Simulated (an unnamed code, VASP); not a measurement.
**H6C4O3 (liquid propylene carbonate at 300 K): VASP beside the unnamed code**

Aim: how closely do two programs agree when they are given the same cell, functional and k mesh? Of the first pair: The structure shown is the start of the unnamed-code relaxation below; VASP solves that cell, so the two are compared at the walk's first step.

Program: the unnamed code. Level of theory: plane waves, with VASP 6.6.1 beside it; r2SCAN with D3(BJ). Results are calculated unless marked as measured.

### Step 1. Starting point

The cell holds 117 atoms: 36 C, 27 O and 54 H. Its edges and angles: a = 10.830 Å, b = 10.830 Å, c = 10.830 Å, α = 90.0°, β = 90.0°, γ = 90.0°. As first built, before any earlier steps moved the atoms or strained the cell (in the runner's words): 9 propylene carbonate placed at random, at 1.2 g/cm^3; overlaps pushed apart, then 10 ps at 400 K with MMFF94 bonds, angles, torsions, charges and radii (Halgren, J. Comput. Chem. 17, 490 (1996)) in harmonic and 12-6 forms. Snapshot after 20 ps at 300 K and fixed volume. The density is a measured one.

### Step 2. The unnamed code: relaxation, r2SCAN with D3(BJ)

The unnamed code runs on its default PAW (the set named soft_2) files.

The two programs are compared at the cell with which this relaxation starts, whose forces are those of its first step.

The input, input.yaml:

```yaml
crystal:
  lattice:
    - [10.83035, 0.0, 0.0]
    - [0.0, 10.83035, 0.0]
    - [0.0, 0.0, 10.83035]
  atoms:
    - { symbol: C, position: [0.06691, 0.40967, 0.26763] }
    - { symbol: C, position: [0.95136, 0.3593, 0.20287] }
    - { symbol: C, position: [0.85598, 0.32672, 0.29574] }
    - { symbol: O, position: [0.80875, 0.44746, 0.33121] }
    - { symbol: C, position: [0.82854, 0.51548, 0.22685] }
    - { symbol: O, position: [0.79008, 0.61961, 0.22322] }
    - { symbol: O, position: [0.89139, 0.45783, 0.14133] }
    - { symbol: H, position: [0.04829, 0.49397, 0.31487] }
    - { symbol: H, position: [0.13227, 0.43613, 0.20123] }
    - { symbol: H, position: [0.10363, 0.33818, 0.32671] }
    - { symbol: H, position: [0.96567, 0.285, 0.13561] }
    - { symbol: H, position: [0.89818, 0.29058, 0.37947] }
    - { symbol: H, position: [0.77232, 0.27138, 0.26889] }
    - { symbol: C, position: [0.35236, 0.07778, 0.10022] }
    - { symbol: C, position: [0.31306, 0.21264, 0.0936] }
    - { symbol: C, position: [0.40053, 0.29455, 0.1683] }
    - { symbol: O, position: [0.43143, 0.3901, 0.08975] }
    - { symbol: C, position: [0.40034, 0.351, 0.97281] }
    - { symbol: O, position: [0.42078, 0.41111, 0.87888] }
    - { symbol: O, position: [0.33796, 0.2433, 0.97283] }
    - { symbol: H, position: [0.30215, 0.02579, 0.03189] }
    - { symbol: H, position: [0.32934, 0.04058, 0.19672] }
    - { symbol: H, position: [0.4533, 0.07704, 0.10108] }
    - { symbol: H, position: [0.21629, 0.22706, 0.12086] }
    - { symbol: H, position: [0.48526, 0.25025, 0.19041] }
    - { symbol: H, position: [0.3537, 0.32827, 0.25473] }
    - { symbol: C, position: [0.14459, 0.38871, 0.60329] }
    - { symbol: C, position: [0.27162, 0.33613, 0.60691] }
    - { symbol: C, position: [0.27406, 0.22933, 0.6956] }
    - { symbol: O, position: [0.21394, 0.14467, 0.61987] }
[... 81 atom lines left out ...]
    - { symbol: H, position: [0.55275, 0.86471, 0.58597] }
    - { symbol: H, position: [0.68105, 0.88618, 0.68556] }
    - { symbol: H, position: [0.7037, 0.87488, 0.52749] }
    - { symbol: H, position: [0.58176, 0.08047, 0.66606] }
    - { symbol: H, position: [0.79414, 0.06401, 0.49254] }
    - { symbol: H, position: [0.79927, 0.11804, 0.65129] }
kpoints:
  mp_grid: { grid: [1, 1, 1] }
hamiltonian:
  xc: r2scan
  dispersion: d3bj
scf:
  occupations: { method: gaussian, width: 0.025 }
output:
  forces: true
relax:
  f_tol: 0.03
  max_steps: 200
  cell: {}
```

Run with:

```bash
dft run input.yaml --threads 4 --pin off --max-ram 8192MiB --backend cpu --events-out ev --progress --plain --runs-dir out
```

Numbers of over 12 decimals in the logs are rounded to 6 here.

The log of the run:

```text
Warning: the engine holds no damping parameters fitted to this dispersion correction and functional, so the run takes those fitted to r2scan beside the three-body term, which d3bj leaves out (hamiltonian.dispersion, under Limitations)
Engine: dft, x86_64-unknown-linux-gnu
Pseudopotentials: kind: paw
Pseudopotential: C, paw, valence charge 4, recommended cutoff 500 eV (meta_gga), C.paw
Pseudopotential: O, paw, valence charge 6, recommended cutoff 500 eV (meta_gga), O.paw
Pseudopotential: H, paw, valence charge 1, recommended cutoff 500 eV (meta_gga), H.paw
Functional definition: r2SCAN
  parameter k0 = 0.174
  parameter k1 = 0.065
  parameter a1 = 4.9479
  exchange = r2scan_x(k0 = k0, k1 = k1, a1 = a1)
  correlation = r2scan_c
Crystal: 117 atoms, lattice volume = 1270.362 Å³
Basis set: ecut = 500 eV, 32231 PW (Γ), exchange–correlation on 320×320×320 points (64 copies of the dense FFT grid, shifted against one another)
Bands: 297, of which v1, the nominal top of the filled ones, is band 180 counted from 1 (179 counted from 0)
Symmetry: 1 space group operations
Space group: P1 (ITA 1), of the structure as read, at distance tolerance 1.1e-4 Å
k-points: 1
Non-local potential: C, projectors of the file, l = 0: 2, l = 1: 2, l = 2: 1
Non-local potential: O, projectors of the file, l = 0: 2, l = 1: 2, l = 2: 1
Non-local potential: H, projectors of the file, l = 0: 2, l = 1: 1
PAW form: soft (Blöchl's): semilocal exchange-correlation on the pseudo side does not see the compensation charge
PAW frozen core: C, regenerated for the run's functional (the file was generated under x = pbe(κ = 0.804, μ = 0.219515), c = pbe(β = 0.066725))
PAW frozen core: O, regenerated for the run's functional (the file was generated under x = pbe(κ = 0.804, μ = 0.219515), c = pbe(β = 0.066725))
PAW one-centre angular grid: C, 302 points (default); XC on 239 of its mesh's 2573 points in the sphere
PAW one-centre angular grid: O, 302 points (default); XC on 160 Gauss nodes
PAW one-centre angular grid: H, 302 points (default); XC on 160 Gauss nodes
Initial density: superposition of atomic densities (neutral atoms: chi_scale 0, normalization atom), corrected by the library's trained network
Initial wavefunctions: pseudopotential atomic-orbital guess
Functional: x = r2scan, c = r2scan; τ floored in thin density (d = 2e-4 eV/Å³)
SCF iter   1: F=—  HF=-25260.673940 eV  |F-HF|=—  |Δ(HF+E_count)|=         —  Δρ=9.90e-3  dr2=1.27e0  dr2_τ=1.05e1  ethr=1.77e-3  ⟨swp⟩=6.0  Hψ=1356  notcnv=0  defer=24
preconditioner: auto → Resta (q_TF=auto, 2.211 Å⁻¹)  ε∞=2.3  [insulator: Δε(μ)=5.745 eV  Ē_g=16.969 eV  σ=0.025 eV  W_gap=1.00  n_scr=250 (ndim 8)  ℏωp=19.3 eV  f_vac=0.274  D(μ)=0.00/eV (n_scr^D=0)  ε∞_Penn≈2.3]
SCF iter   2: F=—  HF=-25259.910542 eV  |F-HF|=—  |Δ(HF+E_count)|=   7.63e-1  Δρ=5.15e-3  dr2=1.83e-1  dr2_τ=4.60e-2  ethr=3.54e-4  ⟨swp⟩=2.0  Hψ=519  notcnv=0  defer=111
SCF iter   3: F=—  HF=-25259.888798 eV  |F-HF|=—  |Δ(HF+E_count)|=   2.17e-2  Δρ=2.21e-3  dr2=5.00e-2  dr2_τ=4.25e-3  ethr=5.07e-5  ⟨swp⟩=4.0  Hψ=356  notcnv=0  defer=22
automatic band count: iteration 3 solves 208 bands in place of 297: the levels show a gap, and the empty bands left out lie too high to hold charge; the band table lists the bands solved (type scf.n_extra_bands for more)
SCF iter   4: F=—  HF=-25259.885949 eV  |F-HF|=—  |Δ(HF+E_count)|=   2.85e-3  Δρ=7.56e-4  dr2=7.50e-3  dr2_τ=9.23e-4  ethr=1.39e-5  ⟨swp⟩=5.0  Hψ=357  notcnv=0  defer=22
SCF iter   5: F=—  HF=-25259.887096 eV  |F-HF|=—  |Δ(HF+E_count)|=   1.15e-3  Δρ=2.77e-4  dr2=1.11e-3  dr2_τ=1.18e-4  ethr=2.08e-6  ⟨swp⟩=2.0  Hψ=406  notcnv=0  defer=23
SCF iter   6: F=—  HF=-25259.887790 eV  |F-HF|=—  |Δ(HF+E_count)|=   6.93e-4  Δρ=1.07e-4  dr2=1.66e-4  dr2_τ=1.51e-5  ethr=3.09e-7  ⟨swp⟩=2.0  Hψ=363  notcnv=0  defer=23
SCF iter   7: F=—  HF=-25259.888048 eV  |F-HF|=—  |Δ(HF+E_count)|=   2.58e-4  Δρ=6.33e-5  dr2=4.46e-5  dr2_τ=5.78e-6  ethr=4.62e-8  ⟨swp⟩=2.0  Hψ=359  notcnv=0  defer=23
SCF iter   8: F=—  HF=-25259.888034 eV  |F-HF|=—  |Δ(HF+E_count)|=   1.46e-5  Δρ=1.91e-5  dr2=4.45e-6  dr2_τ=4.95e-7  ethr=1.24e-8  ⟨swp⟩=2.0  Hψ=365  notcnv=0  defer=23
SCF iter   9: F=—  HF=-25259.888043 eV  |F-HF|=—  |Δ(HF+E_count)|=   8.97e-6  Δρ=6.54e-6  dr2=6.31e-7  dr2_τ=7.30e-8  ethr=1.24e-9  ⟨swp⟩=2.0  Hψ=343  notcnv=0  defer=23
SCF iter  10: F=—  HF=-25259.888044 eV  |F-HF|=—  |Δ(HF+E_count)|=   1.57e-6  Δρ=3.28e-6  dr2=1.41e-7  dr2_τ=1.72e-8  ethr=1.75e-10  ⟨swp⟩=2.0  Hψ=365  notcnv=0  defer=23
SCF iter  11: F=-25259.888045 eV  HF=-25259.888044 eV  |F-HF|=6.06e-8  |Δ(HF+E_count)|=   2.74e-7  Δρ=1.12e-6  dr2=1.94e-8  dr2_τ=2.14e-9  ethr=2.78e-11  ⟨swp⟩=4.0  Hψ=713  notcnv=0
SCF 1 converged in 11 iterations: F = -25259.888045 eV  dr2 = 1.94e-8
[...]
- { symbol: H, position: [0.978381, 0.316556, 0.099626] }
    - { symbol: H, position: [0.891865, 0.332675, 0.340136] }
    - { symbol: H, position: [0.778358, 0.303165, 0.209815] }
    - { symbol: C, position: [0.369839, 0.041910, 0.110987] }
    - { symbol: C, position: [0.322759, 0.177293, 0.106832] }
    - { symbol: C, position: [0.420937, 0.281602, 0.169436] }
    - { symbol: O, position: [0.420745, 0.389096, 0.084333] }
    - { symbol: C, position: [0.369206, 0.344953, 0.975731] }
    - { symbol: O, position: [0.370088, 0.408538, 0.883922] }
    - { symbol: O, position: [0.313987, 0.222900, 0.981248] }
    - { symbol: H, position: [0.295419, -0.025506, 0.062148] }
    - { symbol: H, position: [0.379934, 0.011313, 0.205283] }
    - { symbol: H, position: [0.467138, 0.039674, 0.071956] }
    - { symbol: H, position: [0.221403, 0.178902, 0.138758] }
    - { symbol: H, position: [0.523808, 0.251503, 0.181078] }
    - { symbol: H, position: [0.388691, 0.314910, 0.254994] }
    - { symbol: C, position: [0.125357, 0.355854, 0.623971] }
    - { symbol: C, position: [0.269349, 0.319127, 0.619270] }
    - { symbol: C, position: [0.297432, 0.190352, 0.681815] }
    - { symbol: O, position: [0.279883, 0.097735, 0.582974] }
    - { symbol: C, position: [0.291199, 0.162230, 0.478155] }
    - { symbol: O, position: [0.295436, 0.109754, 0.381533] }
    - { symbol: O, position: [0.295139, 0.291402, 0.494101] }
    - { symbol: H, position: [0.106378, 0.376016, 0.717852] }
    - { symbol: H, position: [0.054093, 0.276029, 0.589820] }
    - { symbol: H, position: [0.109353, 0.442512, 0.569631] }
    - { symbol: H, position: [0.342268, 0.398192, 0.650205] }
    - { symbol: H, position: [0.226125, 0.161153, 0.748525] }
    - { symbol: H, position: [0.400256, 0.188638, 0.722891] }
    - { symbol: C, position: [0.998977, 0.022538, 0.926981] }
    - { symbol: C, position: [0.846575, 0.00956331, 0.919157] }
    - { symbol: C, position: [0.784654, 0.960375, 0.035561] }
    - { symbol: O, position: [0.711448, 0.067429, 0.073296] }
    - { symbol: C, position: [0.716810, 0.163175, 0.991715] }
    - { symbol: O, position: [0.660381, 0.262312, 0.998835] }
    - { symbol: O, position: [0.794380, 0.137430, 0.901893] }
    - { symbol: H, position: [0.035668, -0.073984, 0.941242] }
    - { symbol: H, position: [1.038222, 0.084427, 1.003279] }
    - { symbol: H, position: [1.036808, 0.062247, 0.843322] }
    - { symbol: H, position: [0.806360, 0.951292, 0.841113] }
    - { symbol: H, position: [0.860700, 0.940629, 0.107288] }
    - { symbol: H, position: [0.712948, 0.876238, 0.019987] }
    - { symbol: C, position: [0.961341, 0.753368, 0.444821] }
    - { symbol: C, position: [0.073407, 0.855406, 0.421972] }
    - { symbol: C, position: [0.143324, 0.835037, 0.304977] }
    - { symbol: O, position: [0.093016, 0.933152, 0.224204] }
    - { symbol: C, position: [0.029392, 0.018771, 0.286698] }
    - { symbol: O, position: [-0.013295, 0.115963, 0.242705] }
    - { symbol: O, position: [0.016405, 0.980884, 0.401183] }
    - { symbol: H, position: [0.00467175, 0.659795, 0.459606] }
    - { symbol: H, position: [0.888648, 0.744703, 0.365964] }
    - { symbol: H, position: [0.910826, 0.776839, 0.525296] }
[...]
- { symbol: C, position: [0.195883, 0.681931, 0.961135] }
    - { symbol: C, position: [0.269544, 0.691298, 0.846571] }
    - { symbol: C, position: [0.224521, 0.794177, 0.755663] }
    - { symbol: O, position: [0.319500, 0.905298, 0.784911] }
    - { symbol: C, position: [0.430297, 0.862846, 0.844023] }
    - { symbol: O, position: [0.534396, 0.928951, 0.865639] }
    - { symbol: O, position: [0.411035, 0.737470, 0.876187] }
[...]
- { symbol: C, position: [0.534063, 0.759865, 0.232704] }
    - { symbol: C, position: [0.517252, 0.627606, 0.291253] }
    - { symbol: C, position: [0.590840, 0.616380, 0.416829] }
    - { symbol: O, position: [0.485300, 0.630347, 0.498758] }
    - { symbol: C, position: [0.364338, 0.617434, 0.436591] }
    - { symbol: O, position: [0.258214, 0.620901, 0.482673] }
    - { symbol: O, position: [0.375665, 0.601794, 0.317819] }
[...]
- { symbol: C, position: [0.651469, 0.420421, 0.718399] }
    - { symbol: C, position: [0.627329, 0.549947, 0.772565] }
    - { symbol: C, position: [0.692364, 0.573746, 0.900652] }
    - { symbol: O, position: [0.817233, 0.650702, 0.880431] }
    - { symbol: C, position: [0.807416, 0.701475, 0.769134] }
    - { symbol: O, position: [0.889353, 0.781397, 0.731545] }
    - { symbol: O, position: [0.695475, 0.654507, 0.704540] }
[...]
- { symbol: H, position: [0.717185, 0.484243, 0.946731] }
    - { symbol: H, position: [0.632410, 0.631319, 0.955868] }
    - { symbol: C, position: [0.585036, 0.930563, 0.558019] }
    - { symbol: C, position: [0.639730, 0.056869, 0.617731] }
    - { symbol: C, position: [0.788994, 0.094250, 0.600742] }
    - { symbol: O, position: [0.784077, 0.180061, 0.497169] }
    - { symbol: C, position: [0.659507, 0.223392, 0.481215] }
    - { symbol: O, position: [0.628263, 0.305460, 0.409327] }
    - { symbol: O, position: [0.574912, 0.163949, 0.556568] }
    - { symbol: H, position: [0.474965, 0.920326, 0.558326] }
    - { symbol: H, position: [0.626394, 0.848604, 0.606666] }
    - { symbol: H, position: [0.613108, 0.928310, 0.464411] }
    - { symbol: H, position: [0.616504, 0.060019, 0.712249] }
    - { symbol: H, position: [0.845703, 0.011942, 0.579219] }
    - { symbol: H, position: [0.839121, 0.148859, 0.677746] }
```

It took 4.9 min on 4 threads of AMD EPYC 9R45 (Zen 5), shared host; peak memory 3.1 GiB.

### Step 3. VASP: single point, r2SCAN with D3(BJ), start cell, pair 1

The same cell, functional, mesh and smearing now go to VASP, with its own data sets.

Lines of VASP's logs that name or quote its potential files are left out.

The input, INCAR:

```
SYSTEM = H6C4O3
PREC = Accurate
ENCUT = 580
EDIFF = 1E-06
NELM = 120
ISMEAR = 0
SIGMA = 0.025
LREAL = Auto
ALGO = Normal
METAGGA = R2SCAN
IVDW = 12
VDW_S6 = 1
VDW_S8 = 0.78981345
VDW_A1 = 0.49484001
VDW_A2 = 5.73083694
LASPH = .TRUE.
NBANDS = 272
LORBIT = 11
LWAVE = .FALSE.
LCHARG = .FALSE.
ISIF = 2
GGA_COMPAT = .FALSE.
EFERMI = MIDGAP
LMIXTAU = .TRUE.
NCORE = 4
```

The input, POSCAR:

```
H6C4O3
1.0
   10.8303500000      0.0000000000      0.0000000000
    0.0000000000     10.8303500000      0.0000000000
    0.0000000000      0.0000000000     10.8303500000
C O H
36 27 54
Direct
    0.0669138116      0.4096728176      0.2676275467
    0.9513635293      0.3592958676      0.2028743300
    0.8559834170      0.3267207431      0.2957429815
    0.8285420139      0.5154773391      0.2268532411
    0.3523616504      0.0777814198      0.1002183678
    0.3130554414      0.2126431740      0.0935980832
    0.4005318388      0.2945518843      0.1682955768
    0.4003379392      0.3510043535      0.9728125130
    0.1445936650      0.3887131995      0.6032861357
    0.2716163374      0.3361294880      0.6069055940
    0.2740631651      0.2293277687      0.6956007885
    0.2562705730      0.1616568255      0.5039172326
    0.9573190155      0.0745682273      0.8807009930
    0.8364457289      0.0042196236      0.8848375168
    0.7999926134      0.9641239664      0.0117078395
    0.6970411852      0.1391275444      0.9649180313
    0.9759333724      0.7564760142      0.4567257753
    0.0563232029      0.8420595826      0.3817605156
    0.0948076470      0.7977212186      0.2517093169
    0.0633866865      0.0014034634      0.2551533422
    0.2692526096      0.6969119188      0.9175788409
    0.3475787948      0.7220357606      0.8052925344
    0.2874607007      0.8242300572      0.7242609888
    0.4490344264      0.8961483239      0.8331125033
    0.5432234415      0.7570207796      0.2861311038
    0.5294473401      0.6187057667      0.3203035913
    0.5797965901      0.5960010526      0.4532540500
    0.3696002438      0.6190012326      0.4490713597
    0.6982507491      0.4055270605      0.7468364365
    0.6593969724      0.5299182390      0.7944156929
[... 81 atom lines left out ...]
    0.5527522195      0.8647088968      0.5859736758
    0.6810490889      0.8861763470      0.6855641784
    0.7036984031      0.8748840065      0.5274898780
    0.5817632856      0.0804683136      0.6660634236
    0.7941386936      0.0640145517      0.4925417923
    0.7992724150      0.1180386599      0.6512901245
```

The input, KPOINTS:

```
Automatic mesh
0
Gamma
1 1 1
0 0 0
```

Potentials, in the order of the species: C, O and H (PBE family, release 64).

Run with:

```bash
mpirun -np 16 vasp_gam
```

The log of the run:

```text
[banner, memory and clock lines left out]
running   16 mpi-ranks, on    1 nodes
[...]
|                                                                             |
|               ----> ADVICE to this user running VASP <----                  |
|                                                                             |
|     You enforced a specific xc type in the INCAR file but a different       |
|     [... a line on the potential file left out ...]
|     I HOPE YOU KNOW WHAT YOU ARE DOING!                                     |
|                                                                             |

 LDA part: xc-table for (None), standard interpolation
 POSCAR, INCAR and KPOINTS ok, starting setup
[...]
entering main loop
       N       E                     dE             d eps       ncg     rms          rms(c)
DAV:   1     0.275750239570E+04    0.27575E+04   -0.21109E+05   560   0.138E+03
DAV:   2    -0.607999013148E+03   -0.33655E+04   -0.31947E+04   664   0.318E+02
DAV:   3    -0.910714745202E+03   -0.30272E+03   -0.29998E+03   688   0.972E+01
DAV:   4    -0.916790487099E+03   -0.60757E+01   -0.60507E+01   688   0.149E+01
[...]
DAV:  26    -0.758875725428E+03   -0.73629E-05   -0.63248E-06   576   0.787E-03    0.157E-03
DAV:  27    -0.758875730407E+03   -0.49791E-05   -0.35938E-06   528   0.552E-03    0.119E-03
DAV:  28    -0.758875730801E+03   -0.39401E-06   -0.15201E-06   392   0.387E-03
   1 F= -.76166983E+03 E0= -.76166983E+03  d E =0.000000E+00
```

Hardware: 16 MPI ranks of Intel Xeon 6975P-C (Granite Rapids), shared host.

Parts of OUTCAR (step 3):

```text
  FREE ENERGIE OF THE ION-ELECTRON SYSTEM (eV)
  ---------------------------------------------------
  free  energy   TOTEN  =      -761.6698315086 eV

  energy  without entropy=     -761.6698315086  energy(sigma->0) =     -761.66983151
```

The run ends at a pressure of 0.51 GPa, with forces up to 5.3 eV/Å.

[end of part 1 of 2]

[Lines on the potential files, build, host, timing and source positions are cut from VASP's logs without a mark.]

[Logs are printed without paths, hosts, clocks, repeated set-up lines and the standing remarks that a program may print on its own settings, such as how far it seeks lower states.]

[Hosts, paths, dates, database ids (printed as entryN), source tags and the programs' standing remarks are cut or masked in the printed files.]

[VASP runs that did not converge can be left out without a line of their own.]

[The MMFF94 radii named for the starting cell were scaled by 0.96; in molecules described by MMFF94, hydrogen bound to N, O or S took a small fixed 12-6 site in their place.]
